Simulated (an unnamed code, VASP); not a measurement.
**One calculation of LaS, two programs**

```
La S
1.0
     0.00000    2.96583    2.83337
     2.96583    0.00000    2.83337
     2.96583    2.96583    0.00000
La S
1 1
Direct
  0.00000 0.00000 0.00000
  0.50000 0.50000 0.50000
```

Change from the starting cell: z stretched by -3 % at fixed volume.

Alike in both runs: task single point; functional PBE; k mesh 9 × 9 × 9; occupations fermi-dirac, width 0.03 eV; no spin polarisation.

|  | VASP | unnamed code |
| --- | --- | --- |
| version | VASP 6.6.1 | unnamed code |
| potentials or method | VASP PAW PBE potentials, release 64 (La, S), cutoff 520 eV | all-electron LAPW, scalar-relativistic |

```csv
,VASP,unnamed code,unnamed code less VASP
pressure (GPa),2.0,2.2,+0.23
largest component of the traceless stress (GPa),6.24,6.28,+0.037
```

The unnamed code ran all-electron here, so the differences hold the error of VASP's frozen core and of both bases.

The runs have no spin-orbit coupling, so splittings on La are missing.
